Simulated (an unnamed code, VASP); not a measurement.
# Zr5Sb3 (P6_3/mcm) in two plane-wave programs, part 2 of 2

Wanted: the spread between two codes on one cell, functional and k mesh. The cell is taken from a series of runs on this material, whose earlier steps may have relaxed, scaled, displaced or heated it; both programs get it as it stands.

VASP 6.6.1 and the unnamed code.

So far: Starting point; the unnamed code: relaxation of cell and atoms, PBE.

**3. VASP: relaxation of cell and atoms, PBE**

Level of this step: PBE, zero-moment start; plane waves and PAW (Zr_sv, Sb) (VASP).

The same cell, functional, mesh and smearing now go to VASP, with its own data sets.

Lines of VASP's logs that name or quote its potential files are left out.

The input, INCAR:

```
SYSTEM = Zr5Sb3
PREC = Accurate
ENCUT = 500
EDIFF = 1E-07
NELM = 200
ISMEAR = -1
SIGMA = 0.05
LREAL = .FALSE.
ALGO = Normal
GGA = PE
NBANDS = 101
ISPIN = 2
MAGMOM = 0 0 0 0 0 0 0 0 0 0 -0 -0 -0 -0 -0 -0
LASPH = .TRUE.
LMAXMIX = 4
LORBIT = 11
LWAVE = .FALSE.
LCHARG = .FALSE.
ISIF = 3
IBRION = 2
NSW = 80
EDIFFG = -0.005
GGA_COMPAT = .FALSE.
NELMIN = 4
KPAR = 4
```

The input, POSCAR:

```
Zr5Sb3
1.0
    8.4954630000      0.0000000000      0.0000000000
   -4.2477320000      7.3572870000      0.0000000000
    0.0000000000      0.0000000000      5.7813260000
Zr Sb
10 6
Direct
    0.2548340750      0.0000001047      0.2500000000
    0.2548340750      0.2548340944      0.7500000000
    0.0000000853      0.7451661150      0.7500000000
    0.0000000853      0.2548340944      0.2500000000
    0.7451660956      0.7451661150      0.2500000000
    0.7451660956      0.0000001047      0.7500000000
    0.3333334186      0.6666667714      0.0000000000
    0.6666667520      0.3333334380      0.5000000000
    0.6666667520      0.3333334380      0.0000000000
    0.3333334186      0.6666667714      0.5000000000
    0.6135441812      0.0000001047      0.2500000000
    0.6135441812      0.6135442006      0.7500000000
    0.0000000853      0.3864560088      0.7500000000
    0.0000000853      0.6135442006      0.2500000000
    0.3864559894      0.3864560088      0.2500000000
    0.3864559894      0.0000001047      0.7500000000
```

The input, KPOINTS:

```
Automatic mesh
0
Gamma
6 6 7
0 0 0
```

The projector-augmented-wave data sets are Zr_sv and Sb (PBE family, release 64).

Run with:

```bash
> mpirun -np 4 vasp_std
```

Numbers of over 12 decimals in the logs are rounded to 6 here.

The program printed:

```text
[banner, memory and clock lines left out]
running    4 mpi-ranks, on    1 nodes
 distrk:  each k-point on    1 cores,    4 groups
 distr:  one band on    1 cores,    1 groups

 POSCAR found type information on POSCAR ZrSb
 POSCAR found :  2 types and      16 ions
 LDA part: xc-table for (Slater+PW92), standard interpolation
 POSCAR, INCAR and KPOINTS ok, starting setup
 FFT: planning ... GRIDC
 FFT: planning ... GRID_SOFT
 FFT: planning ... GRID
 WAVECAR not read
 entering main loop
       N       E                     dE             d eps       ncg     rms          rms(c)
DAV:   1     0.153371286060E+04    0.15337E+04   -0.69308E+04 11368   0.137E+03
DAV:   2     0.212363720219E+02   -0.15125E+04   -0.14615E+04 12536   0.410E+02
DAV:   3    -0.110870668571E+03   -0.13211E+03   -0.12943E+03 16568   0.999E+01
DAV:   4    -0.125502626435E+03   -0.14632E+02   -0.14532E+02 18224   0.288E+01
DAV:   5    -0.126948189727E+03   -0.14456E+01   -0.14447E+01 17280   0.748E+00    0.374E+01
DAV:   6    -0.122042485711E+03    0.49057E+01   -0.21532E+01 15568   0.124E+01    0.150E+01
DAV:   7    -0.121758912449E+03    0.28357E+00   -0.11603E+01 16096   0.771E+00    0.832E+00
DAV:   8    -0.120870451191E+03    0.88846E+00   -0.30984E+00 14856   0.481E+00    0.248E+00
DAV:   9    -0.120882561340E+03   -0.12110E-01   -0.40874E-01 15659   0.152E+00    0.857E-01
DAV:  10    -0.120882587584E+03   -0.26244E-04   -0.24970E-02 15800   0.446E-01    0.342E-01
DAV:  11    -0.120882912848E+03   -0.32526E-03   -0.32857E-03 16848   0.194E-01    0.752E-02
DAV:  12    -0.120882942047E+03   -0.29198E-04   -0.39957E-04 14704   0.649E-02    0.326E-02
DAV:  13    -0.120882942507E+03   -0.46030E-06   -0.32619E-05 17568   0.153E-02    0.165E-02
DAV:  14    -0.120882941129E+03    0.13778E-05   -0.48216E-06 15200   0.776E-03    0.365E-03
DAV:  15    -0.120882940053E+03    0.10756E-05   -0.87625E-07 14104   0.325E-03    0.124E-03
DAV:  16    -0.120882939828E+03    0.22565E-06   -0.85143E-08  8160   0.995E-04    0.661E-04
DAV:  17    -0.120882939849E+03   -0.21611E-07   -0.29155E-08  7864   0.588E-04
   1 F= -.12088294E+03 E0= -.12080423E+03  d E =-.120883E+03  mag=    -0.0003
[... from here on, the cycles between the ionic steps are left out ...]
   2 F= -.12088183E+03 E0= -.12080264E+03  d E =0.111000E-02  mag=    -0.0000
   3 F= -.12088561E+03 E0= -.12080668E+03  d E =-.266976E-02  mag=    -0.0000
   4 F= -.12088606E+03 E0= -.12080717E+03  d E =-.454541E-03  mag=    -0.0000
   5 F= -.12088619E+03 E0= -.12080739E+03  d E =-.584748E-03  mag=    -0.0000
   6 F= -.12088635E+03 E0= -.12080751E+03  d E =-.743085E-03  mag=     0.0000
   7 F= -.12088667E+03 E0= -.12080780E+03  d E =-.312620E-03  mag=     0.0000
   8 F= -.12088704E+03 E0= -.12080812E+03  d E =-.685686E-03  mag=    -0.0000
   9 F= -.12088714E+03 E0= -.12080824E+03  d E =-.105518E-03  mag=     0.0000
  10 F= -.12088717E+03 E0= -.12080828E+03  d E =-.132630E-03  mag=     0.0000
 curvature:  -1.14 expect dE=-0.759E-04 dE for cont linesearch -0.636E-06
 trial: gam= 0.31749 g(F)=  0.114E-04 g(S)=  0.553E-04 ort = 0.120E-04 (trialstep = 0.964E+00)
 search vector abs. value=  0.100E-03
 bond charge predicted
       N       E                     dE             d eps       ncg     rms          rms(c)
DAV:   1    -0.120887460727E+03   -0.28973E-03   -0.19702E-02 12238   0.574E-01    0.170E-01
DAV:   2    -0.120887242522E+03    0.21820E-03   -0.12318E-03 12914   0.127E-01    0.603E-02
DAV:   3    -0.120887189603E+03    0.52919E-04   -0.39997E-04 16110   0.593E-02    0.307E-02
DAV:   4    -0.120887189067E+03    0.53512E-06   -0.48670E-05 16385   0.167E-02    0.144E-02
DAV:   5    -0.120887187024E+03    0.20437E-05   -0.78174E-06 16444   0.722E-03    0.818E-03
DAV:   6    -0.120887183876E+03    0.31481E-05   -0.93329E-06 17324   0.712E-03    0.645E-03
DAV:   7    -0.120887182118E+03    0.17572E-05   -0.95008E-07 13692   0.238E-03    0.244E-03
DAV:   8    -0.120887180679E+03    0.14391E-05   -0.21753E-07  9650   0.144E-03    0.465E-04
DAV:   9    -0.120887180619E+03    0.60338E-07   -0.50092E-08  6774   0.861E-04
  11 F= -.12088718E+03 E0= -.12080826E+03  d E =-.960994E-05  mag=    -0.0000
 trial-energy change:   -0.000010  1 .order   -0.000011   -0.000068    0.000047
 step:   0.5593(harm=  0.5703)  dis= 0.00036  next Energy=  -120.887191 (dE=-0.195E-04)
 reached required accuracy - stopping structural energy minimisation
```

Parts of OUTCAR (step 3):

```text
ion  position               nearest neighbor table
   1  0.255  0.000  0.250-  14 2.89  15 2.89  11 3.05  16 3.10  16 3.10   9 3.53   8 3.53  10 3.53
                             7 3.53   3 3.61   3 3.61   2 3.61   2 3.61   5 3.75   4 3.75
   2  0.255  0.255  0.750-  13 2.89  16 2.89  12 3.05  15 3.10  15 3.10   9 3.53   8 3.53  10 3.53
                             7 3.53   4 3.61   4 3.61   1 3.61   1 3.61   6 3.75   3 3.75
   3  0.000  0.745  0.750-  16 2.89  12 2.89  13 3.05  14 3.10  14 3.10   9 3.53   8 3.53  10 3.53
                             7 3.53   1 3.61   1 3.61   5 3.61   5 3.61   2 3.75   6 3.75
   4  0.000  0.255  0.250-  11 2.89  15 2.89  14 3.05  13 3.10  13 3.10  10 3.53   7 3.53   8 3.53
                             9 3.53   6 3.61   6 3.61   2 3.61   2 3.61   5 3.75   1 3.75
   5  0.745  0.745  0.250-  14 2.89  11 2.89  15 3.05  12 3.10  12 3.10  10 3.53   7 3.53   8 3.53
                             9 3.53   3 3.61   3 3.61   6 3.61   6 3.61   1 3.75   4 3.75
   6  0.745  0.000  0.750-  13 2.89  12 2.89  16 3.05  11 3.10  11 3.10  10 3.53   7 3.53   8 3.53
                             9 3.53   4 3.61   4 3.61   5 3.61   5 3.61   2 3.75   3 3.75
   7  0.333  0.667  0.000-  10 2.89  10 2.89  13 3.01  14 3.01  11 3.01  12 3.01  16 3.01  15 3.01
                             6 3.53   5 3.53   4 3.53   3 3.53   2 3.53   1 3.53
   8  0.667  0.333  0.500-   9 2.89   9 2.89  14 3.01  13 3.01  16 3.01  15 3.01  11 3.01  12 3.01
                             1 3.53   2 3.53   3 3.53   4 3.53   5 3.53   6 3.53
   9  0.667  0.333  0.000-   8 2.89   8 2.89  14 3.01  13 3.01  16 3.01  15 3.01  11 3.01  12 3.01
                             1 3.53   2 3.53   3 3.53   4 3.53   5 3.53   6 3.53
  10  0.333  0.667  0.500-   7 2.89   7 2.89  13 3.01  14 3.01  11 3.01  12 3.01  16 3.01  15 3.01
                             6 3.53   5 3.53   4 3.53   3 3.53   2 3.53   1 3.53
  11  0.614  0.000  0.250-   4 2.89   5 2.89   7 3.01  10 3.01   9 3.01   8 3.01   1 3.05   6 3.10
                             6 3.10  16 3.48  16 3.48
  12  0.614  0.614  0.750-   3 2.89   6 2.89   7 3.01  10 3.01   9 3.01   8 3.01   2 3.05   5 3.10
                             5 3.10  15 3.48  15 3.48
  13  0.000  0.386  0.750-   6 2.89   2 2.89   7 3.01  10 3.01   9 3.01   8 3.01   3 3.05   4 3.10
                             4 3.10  14 3.48  14 3.48
  14  0.000  0.614  0.250-   1 2.89   5 2.89   8 3.01   9 3.01   7 3.01  10 3.01   4 3.05   3 3.10
                             3 3.10  13 3.48  13 3.48
  15  0.386  0.386  0.250-   4 2.89   1 2.89   8 3.01   9 3.01   7 3.01  10 3.01   5 3.05   2 3.10
                             2 3.10  12 3.48  12 3.48
  16  0.386  0.000  0.750-   3 2.89   2 2.89   8 3.01   9 3.01   7 3.01  10 3.01   6 3.05   1 3.10
                             1 3.10  11 3.48  11 3.48

  LATTYP: Found a hexagonal cell.
 ALAT       =     8.4954630000
 C/A-ratio  =     0.6805192372

 Subroutine GETGRP returns: Found 24 space group operations
 (whereof 12 operations were pure point group operations)

The static configuration has the point symmetry D_3d.
 The point group associated with its full space group is D_6h.

 Found     28 irreducible k-points:

   k-points           NKPTS =     28   k-points in BZ     NKDIM =     28   number of bands    NBANDS=    101

   dimension x,y,z NGX =    64 NGY =   64 NGZ =   42
   dimension x,y,z NGXF=   128 NGYF=  128 NGZF=   84

   ENCUT  =  500.0 eV  36.75 Ry    6.06 a.u.  15.49 15.49 10.54*2*pi/ulx,y,z

   NELECT =     150.0000    total number of electrons

 k-points in reciprocal lattice and weights: Automatic mesh
   0.00000000  0.00000000  0.00000000       0.004
   0.16666667  0.00000000  0.00000000       0.024
   0.33333333 -0.00000000  0.00000000       0.024
   0.50000000  0.00000000  0.00000000       0.012
   0.16666667  0.16666667  0.00000000       0.024
   0.33333333  0.16666667  0.00000000       0.048
   0.33333333  0.33333333  0.00000000       0.008
   0.00000000  0.00000000  0.14285714       0.008
   0.16666667  0.00000000  0.14285714       0.048
[...]
11 -82.7780      12 -82.7780      13 -82.7780      14 -82.7780      15 -82.7780
      16 -82.7780

 E-fermi :  10.0409

 spin component 1
 k-point     1 :       0.0000    0.0000    0.0000
  band No.  band energies     occupation
    ...
     71       8.8928      1.00000
     72       8.9218      1.00000
     73       9.4160      1.00000
     74       9.8818      0.96021
     75       9.8818      0.96021
     76      10.0828      0.30228
     77      10.0828      0.30228
     78      10.0863      0.28751
     79      10.3518      0.00199
     80      10.3518      0.00199
    ...

 k-point     2 :       0.1667    0.0000    0.0000
  band No.  band energies     occupation
    ...
     72       8.9283      1.00000
     73       9.7364      0.99774
     74       9.8152      0.98918
     75       9.9732      0.79501
     76      10.0374      0.51778
     77      10.1238      0.16027
     78      10.1715      0.06837
     79      10.2756      0.00908
     80      10.3414      0.00245
     81      11.0535      0.00000
    ...

 k-point     3 :       0.3333   -0.0000    0.0000
  band No.  band energies     occupation
    ...
     70       8.8095      1.00000
     71       8.8992      1.00000
     72       9.0577      1.00000
     73       9.3230      1.00000
     74       9.8931      0.95059
     75      10.1043      0.21960
     76      10.1760      0.06296
     77      10.1808      0.05750
     78      10.3508      0.00203
     79      10.3995      0.00077
    ...

 k-point     4 :       0.5000    0.0000    0.0000
  band No.  band energies     occupation
    ...
     70       8.8713      1.00000
     71       8.8948      1.00000
     72       8.9111      1.00000
     73       9.2365      1.00000
     74       9.7509      0.99698
     75      10.0996      0.23629
     76      10.1922      0.04627
     77      10.2355      0.02001
     78      10.4581      0.00024
     79      10.5500      0.00004
    ...

 k-point     5 :       0.1667    0.1667    0.0000
  band No.  band energies     occupation
    ...
     70       8.8101      1.00000
     71       8.9118      1.00000
     72       9.0017      1.00000
     73       9.4418      0.99999
     74       9.9414      0.87981
     75      10.0709      0.35434
     76      10.1794      0.05901
     77      10.1848      0.05326
     78      10.1886      0.04958
     79      10.2974      0.00589
    ...

 k-point     6 :       0.3333    0.1667    0.0000
  band No.  band energies     occupation
    ...
     70       8.8204      1.00000
     71       8.9070      1.00000
     72       9.0539      1.00000
     73       9.2448      1.00000
     74       9.7626      0.99619
     75      10.1119      0.19480
     76      10.1482      0.10481
     77      10.2486      0.01547
     78      10.4167      0.00054
     79      10.4362      0.00037
    ...

  Total       -0.0701494     -0.0701494     -0.0712028      0.0000000     -0.0000000     -0.0000000
  in kB       -0.3099359     -0.3099359     -0.3145901      0.0000000     -0.0000000     -0.0000000
  external PRESSURE =      -0.3114873 kB  Pullay stress =       0.0000000 kB

  energy-cutoff  :      500.00
  volume of cell :      362.63
      direct lattice vectors                 reciprocal lattice vectors
     8.501337087 -0.000000000  0.000000000     0.117628555  0.067912884 -0.000000000
    -4.250669044  7.362374109 -0.000000000     0.000000000  0.135825752  0.000000000
     0.000000000 -0.000000000  5.793723483    -0.000000000  0.000000000  0.172600574

 POSITION                                       TOTAL-FORCE (eV/Angst)
 -----------------------------------------------------------------------------------
      2.15416      0.00000      1.44843         0.001639     -0.000000      0.000000
      1.07708      1.86556      4.34529         0.000819      0.001419      0.000000
     -3.17359      5.49682      4.34529         0.000819     -0.001419      0.000000
     -1.07708      1.86556      1.44843        -0.000819      0.001419     -0.000000
      3.17359      5.49682      1.44843        -0.000819     -0.001419      0.000000
      6.34718      0.00000      4.34529        -0.001639      0.000000      0.000000
     -0.00000      4.90825      5.79372        -0.000000     -0.000000      0.000000
      4.25067      2.45413      2.89686         0.000000     -0.000000      0.000000
      4.25067      2.45413      5.79372         0.000000     -0.000000      0.000000
     -0.00000      4.90825      2.89686        -0.000000     -0.000000      0.000000
      5.20789      0.00000      1.44843        -0.001011      0.000000     -0.000000
      2.60394      4.51017      4.34529        -0.000506     -0.000876      0.000000
     -1.64672      2.85221      4.34529        -0.000506      0.000876     -0.000000
     -2.60394      4.51017      1.44843         0.000506     -0.000876      0.000000
      1.64672      2.85221      1.44843         0.000506      0.000876     -0.000000
      3.29345      0.00000      4.34529         0.001011     -0.000000      0.000000
 -----------------------------------------------------------------------------------
    total drift:                               -0.002497     -0.007360     -0.000001

  FREE ENERGIE OF THE ION-ELECTRON SYSTEM (eV)
  ---------------------------------------------------
  free  energy   TOTEN  =      -120.8871806189 eV

  energy  without entropy=     -120.7293430339  energy(sigma->0) =     -120.80826183

 reached required accuracy - stopping structural energy minimisation

 total charge
# of ion       s       p       d       tot
------------------------------------------
    1        2.141   5.961   1.621   9.723
    2        2.141   5.961   1.621   9.723
    3        2.141   5.961   1.621   9.723
    4        2.141   5.961   1.621   9.723
    5        2.141   5.961   1.621   9.723
    6        2.141   5.961   1.621   9.723
    7        2.162   5.966   1.801   9.929
    8        2.162   5.966   1.801   9.929
    9        2.162   5.966   1.801   9.929
   10        2.162   5.966   1.801   9.929
   11        1.089   1.399   0.069   2.557
   12        1.089   1.399   0.069   2.557
   13        1.089   1.399   0.069   2.557
   14        1.089   1.399   0.069   2.557
   15        1.089   1.399   0.069   2.557
   16        1.089   1.399   0.069   2.557
--------------------------------------------------
tot         28.031  68.023  17.344 113.397

 magnetization (x)
# of ion       s       p       d       tot
------------------------------------------
    1        0.000   0.000  -0.000  -0.000
    2        0.000   0.000  -0.000  -0.000
    3        0.000   0.000  -0.000  -0.000
    4        0.000   0.000  -0.000  -0.000
    5        0.000   0.000  -0.000  -0.000
    6        0.000   0.000  -0.000  -0.000
    7        0.000  -0.000  -0.000   0.000
    8        0.000  -0.000  -0.000   0.000
    9        0.000  -0.000  -0.000   0.000
   10        0.000  -0.000  -0.000   0.000
   11       -0.000  -0.000  -0.000  -0.000
   12       -0.000  -0.000  -0.000  -0.000
   13       -0.000  -0.000  -0.000  -0.000
   14       -0.000  -0.000  -0.000  -0.000
   15       -0.000  -0.000  -0.000  -0.000
   16       -0.000  -0.000  -0.000  -0.000
--------------------------------------------------
tot          0.000  -0.000  -0.000  -0.000

[... 1 further part left out ...]
```

CONTCAR:

```
Zr5Sb3
   1.00000000000000
     8.5013370865142388   -0.0000000003951302    0.0000000000000000
    -4.2506690439450336    7.3623741088066552   -0.0000000000000000
     0.0000000000000000   -0.0000000000000000    5.7937234825593693
  Zr              Sb
    10     6
Direct
     0.2533907034487337    0.0000001047000429    0.2500000000000000
     0.2533907034487385    0.2533907228487052    0.7500000000000000
     0.0000000852999970    0.7466094865513446    0.7500000000000000
     0.0000000853000065    0.2533907228486622    0.2500000000000000
     0.7466094671512579    0.7466094865513014    0.2500000000000000
     0.7466094671512628    0.0000001046999566    0.7500000000000000
     0.3333334185999988    0.6666667714000027    1.0000000000000000
     0.6666667519999976    0.3333334379999968    0.5000000000000000
     0.6666667519999976    0.3333334379999968    1.0000000000000000
     0.3333334185999988    0.6666667714000027    0.5000000000000000
     0.6125965885608180    0.0000001047000398    0.2500000000000000
     0.6125965885608223    0.6125966079607921    0.7500000000000000
     0.0000000852999973    0.3874036014392547    0.7500000000000000
     0.0000000853000061    0.6125966079607520    0.2500000000000000
     0.3874035820391739    0.3874036014392146    0.2500000000000000
     0.3874035820391783    0.0000001046999598    0.7500000000000000
```

The run keeps the 24 symmetry operations of its start, so it cannot find a distortion of lower symmetry.

**4. Side by side**

Known differences besides the potentials themselves: the data sets hold 210 valence electrons in the unnamed code (on its default PAW (the set named soft_2) files) and 150 in VASP; the cutoff is 420 eV in the unnamed code and 500 eV in VASP; the unnamed code adds a Pulay correction to the stress that steers its cell, VASP none. Total energies have different zeros and are not compared.

The two programs side by side:

```
                                         quantity  unnamed   VASP  difference
                                      volume (Å³)  362.28  362.63     -0.10 %
edge a after relaxation, in the typed setting (Å)   8.500   8.501     -0.02 %
edge c after relaxation, in the typed setting (Å)   5.790   5.794     -0.06 %
```

**5. Outcome**

```yaml
difference_in_volume_relaxation_of_cell_and_atoms_pbe: -0.097 %
```

The difference in volume is -0.097 % (relaxation of cell and atoms, PBE), within the 1.2 % picked in this series as the mark of a large difference, as far as the stopping tolerances let one tell. The data sets hold unlike numbers of valence electrons (210 in the unnamed code and 150 in VASP), so part of the differences may come from the potentials. How closely two codes agree says nothing of how well the functional describes the real material.

[Lines on the potential files, build, host, timing and source positions are cut from VASP's logs without a mark.]

[Logs are printed without paths, hosts, clocks, repeated set-up lines and the standing remarks that a program may print on its own settings, such as how far it seeks lower states.]

[Hosts, paths, dates, database ids (printed as entryN), source tags and the programs' standing remarks are cut or masked in the printed files.]

[VASP runs that did not converge can be left out without a line of their own.]
